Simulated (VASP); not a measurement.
# MoSe2 with PBE + D3(BJ): from relaxation to properties, part 4 of 9

How well does PBE + D3(BJ) reproduce what experiment finds for MoSe2? The cell is relaxed first, and properties follow on it. The start is a cell from a database of measured crystal structures.

VASP 6.6.1, plane waves and PAW; the level of theory is named at each step.

So far, gap on the k-mesh (eV): step 2 (relaxing cell and atoms (PBE + D3(BJ))) 0.822; step 3 (second relaxation) 0.822; step 6 (density of states (PBE + D3(BJ))) 0.752. The relaxed cell has a = 3.275, c = 12.697 Å (conventional setting).

The database entry behind the starting cell has ideal inner coordinates that were not refined, so it need not match the best structure at ambient conditions.

## 7. Vibrations at Γ (PBE + D3(BJ))

Level of this step: PBE with D3(BJ); plane waves and PAW (Mo_sv, Se) (VASP).

Zone-centre modes test whether the atoms sit at a minimum within this cell. IBRION = 6 takes the force constants from differences of forces between displaced cells, so the forces must be tight.

Input file INCAR:

```
SYSTEM = MoSe2
PREC = Accurate
ENCUT = 400
EDIFF = 1E-08
NELM = 100
ISMEAR = 0
SIGMA = 0.05
LREAL = .FALSE.
ALGO = Normal
GGA = PE
IVDW = 12
NBANDS = 32
LASPH = .TRUE.
LORBIT = 11
LWAVE = .FALSE.
LCHARG = .FALSE.
KPAR = 4
IBRION = 6
NFREE = 2
POTIM = 0.015
ISIF = 2
NSW = 1
```

Input file POSCAR:

```
MoSe2
1.0
    3.2752663999      0.0000000000      0.0000000000
   -1.6376332000      2.8364639065      0.0000000000
    0.0000000000      0.0000000000     12.6966344002
Mo Se
2 4
Direct
    0.3333333333      0.6666666667      0.2500000000
    0.6666666667      0.3333333333      0.7500000000
    0.3333333333      0.6666666667      0.6180149227
    0.6666666667      0.3333333333      0.1180149227
    0.3333333333      0.6666666667      0.8819850773
    0.6666666667      0.3333333333      0.3819850773
```

Input file KPOINTS:

```
Automatic mesh
0
Gamma
15 15 4
0 0 0
```

PAW data sets: Mo_sv and Se (PBE family, release 64).

The run is started by

```
$ mpirun -np 4 vasp_std
```

What it wrote:

```text
[... set-up lines as in an earlier step ...]
 entering main loop
       N       E                     dE             d eps       ncg     rms          rms(c)
DAV:   1     0.373444275392E+03    0.37344E+03   -0.25688E+04  5976   0.124E+03
DAV:   2    -0.224791255678E+02   -0.39592E+03   -0.38564E+03  6536   0.339E+02
DAV:   3    -0.413614017199E+02   -0.18882E+02   -0.18718E+02  6504   0.652E+01
DAV:   4    -0.417141640126E+02   -0.35276E+00   -0.35165E+00  6320   0.847E+00
DAV:   5    -0.417213390331E+02   -0.71750E-02   -0.71683E-02  6600   0.107E+00    0.252E+01
DAV:   6    -0.405195250050E+02    0.12018E+01   -0.13813E+01  5552   0.198E+01    0.757E+00
DAV:   7    -0.401637720151E+02    0.35575E+00   -0.90602E+00  5688   0.140E+01    0.669E+00
DAV:   8    -0.397918354806E+02    0.37194E+00   -0.14095E+00  6256   0.625E+00    0.176E+00
DAV:   9    -0.397970456852E+02   -0.52102E-02   -0.13442E-01  6632   0.179E+00    0.101E+00
DAV:  10    -0.397920395797E+02    0.50061E-02   -0.28757E-02  6360   0.996E-01    0.137E-01
DAV:  11    -0.397922832196E+02   -0.24364E-03   -0.11348E-03  6440   0.173E-01    0.568E-02
DAV:  12    -0.397922665129E+02    0.16707E-04   -0.25315E-04  6528   0.913E-02    0.165E-02
DAV:  13    -0.397922814060E+02   -0.14893E-04   -0.40832E-05  6168   0.335E-02    0.147E-02
DAV:  14    -0.397922816999E+02   -0.29399E-06   -0.92286E-06  6640   0.160E-02    0.244E-03
DAV:  15    -0.397922817549E+02   -0.54994E-07   -0.31799E-07  5648   0.265E-03    0.327E-03
DAV:  16    -0.397922817537E+02    0.12387E-08   -0.17679E-07  6696   0.224E-03    0.298E-04
DAV:  17    -0.397922817514E+02    0.22674E-08   -0.57529E-09  4120   0.363E-04
   1 F= -.42678685E+02 E0= -.42678685E+02  d E =-.396195E-17
 Found     4 degrees of freedom:
 Finite differences POTIM= 0.01500 DOF=   4
 bond charge predicted
       N       E                     dE             d eps       ncg     rms          rms(c)
DAV:   1    -0.397861929004E+02    0.60889E-02   -0.14364E+00 21728   0.901E+00    0.144E-01
DAV:   2    -0.397902971004E+02   -0.41042E-02   -0.42608E-02 25840   0.123E+00    0.772E-02
DAV:   3    -0.397903001160E+02   -0.30157E-05   -0.40954E-04 26424   0.103E-01    0.474E-02
DAV:   4    -0.397902982980E+02    0.18180E-05   -0.42767E-05 26664   0.504E-02    0.121E-02
DAV:   5    -0.397902998396E+02   -0.15416E-05   -0.86137E-06 28072   0.155E-02    0.508E-03
DAV:   6    -0.397902995714E+02    0.26820E-06   -0.18020E-06 27704   0.725E-03    0.186E-03
DAV:   7    -0.397902995780E+02   -0.66175E-08   -0.15001E-07 25656   0.314E-03    0.509E-04
DAV:   8    -0.397902995832E+02   -0.51796E-08   -0.99768E-09 20408   0.575E-04
   2 F= -.42676704E+02 E0= -.42676704E+02  d E =-.157585E-17
[...]
3 F= -.42676704E+02 E0= -.42676704E+02  d E =-.157369E-17
[...]
4 F= -.42675676E+02 E0= -.42675676E+02  d E =-.678402E-17
[...]
5 F= -.42675676E+02 E0= -.42675676E+02  d E =-.677792E-17
[...]
6 F= -.42677737E+02 E0= -.42677737E+02  d E =-.248087E-17
[...]
7 F= -.42677737E+02 E0= -.42677737E+02  d E =-.248185E-17
[...]
8 F= -.42676809E+02 E0= -.42676809E+02  d E =-.599924E-18
 Finite differences progress:
  Degree of freedom:   4/  4
  Displacement:        1/  2
  Total:               7/  8
 bond charge predicted
       N       E                     dE             d eps       ncg     rms          rms(c)
DAV:   1    -0.397889913299E+02    0.14284E-02   -0.71915E-01  6432   0.299E+00    0.490E-01
DAV:   2    -0.397907449595E+02   -0.17536E-02   -0.22505E-02  7968   0.577E-01    0.227E-01
DAV:   3    -0.397907053077E+02    0.39652E-04   -0.37566E-04  7072   0.110E-01    0.124E-01
DAV:   4    -0.397906960331E+02    0.92746E-05   -0.13788E-04  8136   0.590E-02    0.239E-02
DAV:   5    -0.397906885987E+02    0.74344E-05   -0.59895E-05  8096   0.487E-02    0.980E-03
DAV:   6    -0.397906875671E+02    0.10316E-05   -0.72673E-06  8104   0.141E-02    0.426E-03
DAV:   7    -0.397906875341E+02    0.33012E-07   -0.57096E-07  7712   0.339E-03    0.254E-03
DAV:   8    -0.397906874585E+02    0.75648E-07   -0.10738E-07  6888   0.197E-03    0.588E-04
DAV:   9    -0.397906874734E+02   -0.14952E-07   -0.17050E-08  5128   0.646E-04    0.312E-04
DAV:  10    -0.397906874732E+02    0.20100E-09   -0.25484E-09  4064   0.265E-04
   9 F= -.42677110E+02 E0= -.42677110E+02  d E =-.350017E-16
 Finite differences progress:
  Degree of freedom:   4/  4
  Displacement:        2/  2
  Total:               8/  8
```

It took 12 min on 4 MPI ranks of Intel Xeon Platinum 8488C (Sapphire Rapids), shared host; peak memory 5.8 GiB.

Parts of OUTCAR (step 7):

```text
   k-points           NKPTS =     81   k-points in BZ     NKDIM =     81   number of bands    NBANDS=     32

   NELECT =      52.0000    total number of electrons

 Edisp (eV)   -2.88639

 E-fermi :   7.0370

 k-point     1 :       0.0000    0.0000    0.0000
  band No.  band energies     occupation
    ...
     22       5.3185      2.00000
     23       5.3185      2.00000
     24       5.5612      2.00000
     25       6.1210      2.00000
     26       6.7747      2.00000
     27       9.2335      0.00000
     28       9.2335      0.00000
     29       9.3261      0.00000
     30       9.3261      0.00000
     31       9.3686      0.00000
    ...

 Edisp (eV)   -2.88642

  Total      -0.12106    -0.12106    -0.37341     0.00000     0.00000     0.00000
  in kB      -1.64436    -1.64436    -5.07210     0.00000     0.00000     0.00000
  external pressure =       -2.79 kB  Pullay stress =        0.00 kB

 POSITION                                       TOTAL-FORCE (eV/Angst)
 -----------------------------------------------------------------------------------
     -0.00000      1.89098      3.17416        -0.000000      0.000000      0.000289
      1.63763      0.94549      9.52248         0.000000     -0.000000     -0.194288
     -0.00000      1.89098      7.83171        -0.000000      0.000000      0.216714
      1.63763      0.94549      1.49839        -0.000000      0.000000     -0.009885
     -0.00000      1.89098     11.19824        -0.000000     -0.000000     -0.014526
      1.63763      0.94549      4.84992        -0.000000      0.000000      0.001696
 -----------------------------------------------------------------------------------
    total drift:                                0.000000     -0.000000     -0.000007

  FREE ENERGIE OF THE ION-ELECTRON SYSTEM (eV)
  ---------------------------------------------------
  free  energy   TOTEN  =       -42.6771096465 eV

  energy  without entropy=      -42.6771096465  energy(sigma->0) =      -42.67710965

 Eigenvectors and eigenvalues of the dynamical matrix
 ----------------------------------------------------

   1 f  =   10.515665 THz    66.071871 2PiTHz  350.764826 cm-1    43.489276 meV
             X         Y         Z           dx          dy          dz
     -0.000000  1.890976  3.174159     0.000000   -0.000000   -0.554484
      1.637633  0.945488  9.522476     0.000000   -0.000000    0.554484
     -0.000000  1.890976  7.846710    -0.000000    0.000000   -0.310280
      1.637633  0.945488  1.498392    -0.000000    0.000000    0.310280
     -0.000000  1.890976 11.198242    -0.000000    0.000000   -0.310280
      1.637633  0.945488  4.849925    -0.000000    0.000000    0.310280

   2 f  =   10.396162 THz    65.321013 2PiTHz  346.778639 cm-1    42.995052 meV
             X         Y         Z           dx          dy          dz
     -0.000000  1.890976  3.174159    -0.000000    0.000000    0.557821
      1.637633  0.945488  9.522476     0.000000   -0.000000    0.557821
     -0.000000  1.890976  7.846710    -0.000000    0.000000   -0.307274
      1.637633  0.945488  1.498392     0.000000   -0.000000   -0.307274
     -0.000000  1.890976 11.198242    -0.000000    0.000000   -0.307274
      1.637633  0.945488  4.849925     0.000000   -0.000000   -0.307274

   3 f  =    8.471729 THz    53.229444 2PiTHz  282.586464 cm-1    35.036240 meV
             X         Y         Z           dx          dy          dz
     -0.000000  1.890976  3.174159     0.293283   -0.474525    0.000000
      1.637633  0.945488  9.522476     0.293283   -0.474525   -0.000000
     -0.000000  1.890976  7.846710    -0.161538    0.261364   -0.000000
      1.637633  0.945488  1.498392    -0.161538    0.261364    0.000000
     -0.000000  1.890976 11.198242    -0.161538    0.261364    0.000000
      1.637633  0.945488  4.849925    -0.161538    0.261364   -0.000000

   4 f  =    8.471729 THz    53.229444 2PiTHz  282.586464 cm-1    35.036240 meV
             X         Y         Z           dx          dy          dz
[...]
1.637633  0.945488  1.498392    -0.000000    0.000000   -0.500000
     -0.000000  1.890976 11.198242    -0.000000    0.000000    0.500000
      1.637633  0.945488  4.849925     0.000000   -0.000000    0.500000

   8 f  =    7.141941 THz    44.874138 2PiTHz  238.229506 cm-1    29.536681 meV
             X         Y         Z           dx          dy          dz
     -0.000000  1.890976  3.174159     0.000000   -0.000000    0.000000
      1.637633  0.945488  9.522476     0.000000   -0.000000   -0.000000
     -0.000000  1.890976  7.846710    -0.000000    0.000000    0.500000
      1.637633  0.945488  1.498392    -0.000000    0.000000   -0.500000
     -0.000000  1.890976 11.198242     0.000000   -0.000000   -0.500000
      1.637633  0.945488  4.849925     0.000000   -0.000000    0.500000

   9 f  =    5.026241 THz    31.580802 2PiTHz  167.657345 cm-1    20.786852 meV
             X         Y         Z           dx          dy          dz
     -0.000000  1.890976  3.174159    -0.000000    0.000000    0.000000
      1.637633  0.945488  9.522476    -0.000000    0.000000    0.000000
     -0.000000  1.890976  7.846710     0.262875   -0.425320    0.000000
      1.637633  0.945488  1.498392     0.262875   -0.425320    0.000000
     -0.000000  1.890976 11.198242    -0.262875    0.425320   -0.000000
      1.637633  0.945488  4.849925    -0.262875    0.425320    0.000000

  10 f  =    5.026241 THz    31.580802 2PiTHz  167.657345 cm-1    20.786852 meV
             X         Y         Z           dx          dy          dz
     -0.000000  1.890976  3.174159    -0.000000   -0.000000    0.000000
      1.637633  0.945488  9.522476     0.000000    0.000000   -0.000000
     -0.000000  1.890976  7.846710     0.425320    0.262875   -0.000000
      1.637633  0.945488  1.498392     0.425320    0.262875    0.000000
     -0.000000  1.890976 11.198242    -0.425320   -0.262875   -0.000000
      1.637633  0.945488  4.849925    -0.425320   -0.262875    0.000000

  11 f  =    4.954592 THz    31.130622 2PiTHz  165.267413 cm-1    20.490538 meV
             X         Y         Z           dx          dy          dz
     -0.000000  1.890976  3.174159    -0.000000   -0.000000    0.000000
      1.637633  0.945488  9.522476     0.000000    0.000000   -0.000000
     -0.000000  1.890976  7.846710    -0.262871    0.425322   -0.000000
      1.637633  0.945488  1.498392     0.262871   -0.425322    0.000000
     -0.000000  1.890976 11.198242     0.262871   -0.425322    0.000000
      1.637633  0.945488  4.849925    -0.262871    0.425322    0.000000

  12 f  =    4.954592 THz    31.130622 2PiTHz  165.267413 cm-1    20.490538 meV
             X         Y         Z           dx          dy          dz
     -0.000000  1.890976  3.174159    -0.000000   -0.000000   -0.000000
      1.637633  0.945488  9.522476    -0.000000   -0.000000    0.000000
     -0.000000  1.890976  7.846710    -0.425322   -0.262871    0.000000
      1.637633  0.945488  1.498392     0.425322    0.262871    0.000000
     -0.000000  1.890976 11.198242     0.425322    0.262871    0.000000
      1.637633  0.945488  4.849925    -0.425322   -0.262871    0.000000

  13 f  =    1.603767 THz    10.076764 2PiTHz   53.495903 cm-1     6.632644 meV
             X         Y         Z           dx          dy          dz
     -0.000000  1.890976  3.174159    -0.000000    0.000000    0.438803
      1.637633  0.945488  9.522476    -0.000000   -0.000000   -0.438803
     -0.000000  1.890976  7.846710    -0.000000   -0.000000   -0.392079
      1.637633  0.945488  1.498392    -0.000000    0.000000    0.392079
     -0.000000  1.890976 11.198242    -0.000000   -0.000000   -0.392079
      1.637633  0.945488  4.849925    -0.000000    0.000000    0.392079
    [... 42 further lines ...]
      1.637633  0.945488  1.498392     0.000000    0.000000   -0.394439
     -0.000000  1.890976 11.198242     0.000000    0.000000   -0.394439
      1.637633  0.945488  4.849925     0.000000    0.000000   -0.394439

 ELASTIC MODULI CONTR FROM IONIC RELAXATION (kBar)
 Direction    XX          YY          ZZ          XY          YZ          ZX
 --------------------------------------------------------------------------------
 XX        -360.2962   -204.8612   -758.9370      0.0000      0.0000     -0.0000
 YY        -204.8612   -360.2962   -758.9370      0.0000     -0.0000      0.0000
 ZZ        -758.9370   -758.9370  -2038.3186      0.0000     -0.0000      0.0000
 XY           0.0000      0.0000      0.0000    -77.7175      0.0000      0.0000
 YZ           0.0000      0.0000     -0.0000      0.0000  -1065.8362      0.0000
 ZX          -0.0000      0.0000      0.0000      0.0000      0.0000  -1065.8347
 --------------------------------------------------------------------------------

[... 7 parts as in an earlier step ...]

[... 9 further parts left out ...]
```

CONTCAR:

```
MoSe2
   1.00000000000000
     3.2752663999000000    0.0000000000000000    0.0000000000000000
    -1.6376332000000000    2.8364639065000001    0.0000000000000000
     0.0000000000000000    0.0000000000000000   12.6966344002000007
  Mo              Se
     2     4
Direct
     0.3333333332999970    0.6666666667000030    0.2500000000000000
     0.6666666667000030    0.3333333332999970    0.7500000000000000
     0.3333333332999970    0.6666666667000031    0.6168335072534168
     0.6666666667000030    0.3333333332999970    0.1180149226999987
     0.3333333332999970    0.6666666667000030    0.8819850773000013
     0.6666666667000030    0.3333333332999970    0.3819850773000013
```

The last energy, forces, stress and levels in OUTCAR belong to the last displaced cell, not to the cell of POSCAR.

Numbers from this step:

```yaml
bands: 32
irreducible_k_points: 81
pressure_of_the_cell: 0.01863 GPa
largest_force_of_the_cell: 0.009373 eV/Å
```

Transverse limit, no LO-TO splitting. The modes at Γ (shares of kinetic energy by element, %):

| mode | frequency (cm⁻¹) | symmetry | Mo % | Se % |
| --- | --- | --- | --- | --- |
| 1 | -0.1 | acoustic | 38 | 62 |
| 2 | -0.1 | acoustic | 38 | 62 |
| 3 | -0.1 | acoustic | 38 | 62 |
| 4 | 31.3 | E2g | 38 | 62 |
| 5 | 31.3 | E2g | 38 | 62 |
| 6 | 53.5 | Bg | 39 | 61 |
| 7 | 165.3 | E2u | 0 | 100 |
| 8 | 165.3 | E2u | 0 | 100 |
| 9 | 167.7 | E1g | 0 | 100 |
| 10 | 167.7 | E1g | 0 | 100 |
| 11 | 238.2 | Bu | 0 | 100 |
| 12 | 245.0 | A1g | 0 | 100 |
| 13 | 282.3 | E2g | 62 | 38 |
| 14 | 282.3 | E2g | 62 | 38 |
| 15 | 282.6 | E1u | 62 | 38 |
| 16 | 282.6 | E1u | 62 | 38 |
| 17 | 346.8 | A2u | 62 | 38 |
| 18 | 350.8 | Bg | 61 | 39 |

Displacements in mode 4 (31.3 cm⁻¹), the largest set to 1:
```
Mo1 -1.00 -0.62  0.00
Mo2  1.00  0.62  0.00
Se3  1.00  0.62  0.00
Se4 -1.00 -0.62  0.00
Se5  1.00  0.62  0.00
Se6 -1.00 -0.62  0.00
```

Displacements in mode 9 (167.7 cm⁻¹), the largest set to 1:
```
Mo1  0.00  0.00  0.00
Mo2  0.00  0.00  0.00
Se3  1.00  0.62  0.00
Se4  1.00  0.62  0.00
Se5 -1.00 -0.62  0.00
Se6 -1.00 -0.62  0.00
```

The three acoustic modes lie within 0.1 cm⁻¹ of zero, and all others are real. By the characters of their eigenvectors the optical modes sort into (cm⁻¹) Raman active: E2g 31, E1g 168, A1g 245, E2g 282; infrared active: E1u 283, A2u 347; silent: Bg 53, E2u 165, Bu 238, Bg 351. B labels carry no number here, since it depends on the setting of the axes. With a centre of inversion no mode is active in both.

[end of part 4 of 9]

[Lines on the potential files, build, host, timing and source positions are cut from VASP's logs without a mark.]

[Logs are printed without paths, hosts, clocks, repeated set-up lines and the standing remarks that a program may print on its own settings, such as how far it seeks lower states.]

[Hosts, paths, dates, database ids (printed as entryN), source tags and the programs' standing remarks are cut or masked in the printed files.]

[A measured line is paired with the nearest computed mode of its activity, which favours agreement.]

[In band tables of VASP the shares of atoms and orbitals are scaled to a sum of 1 inside the atoms' spheres.]
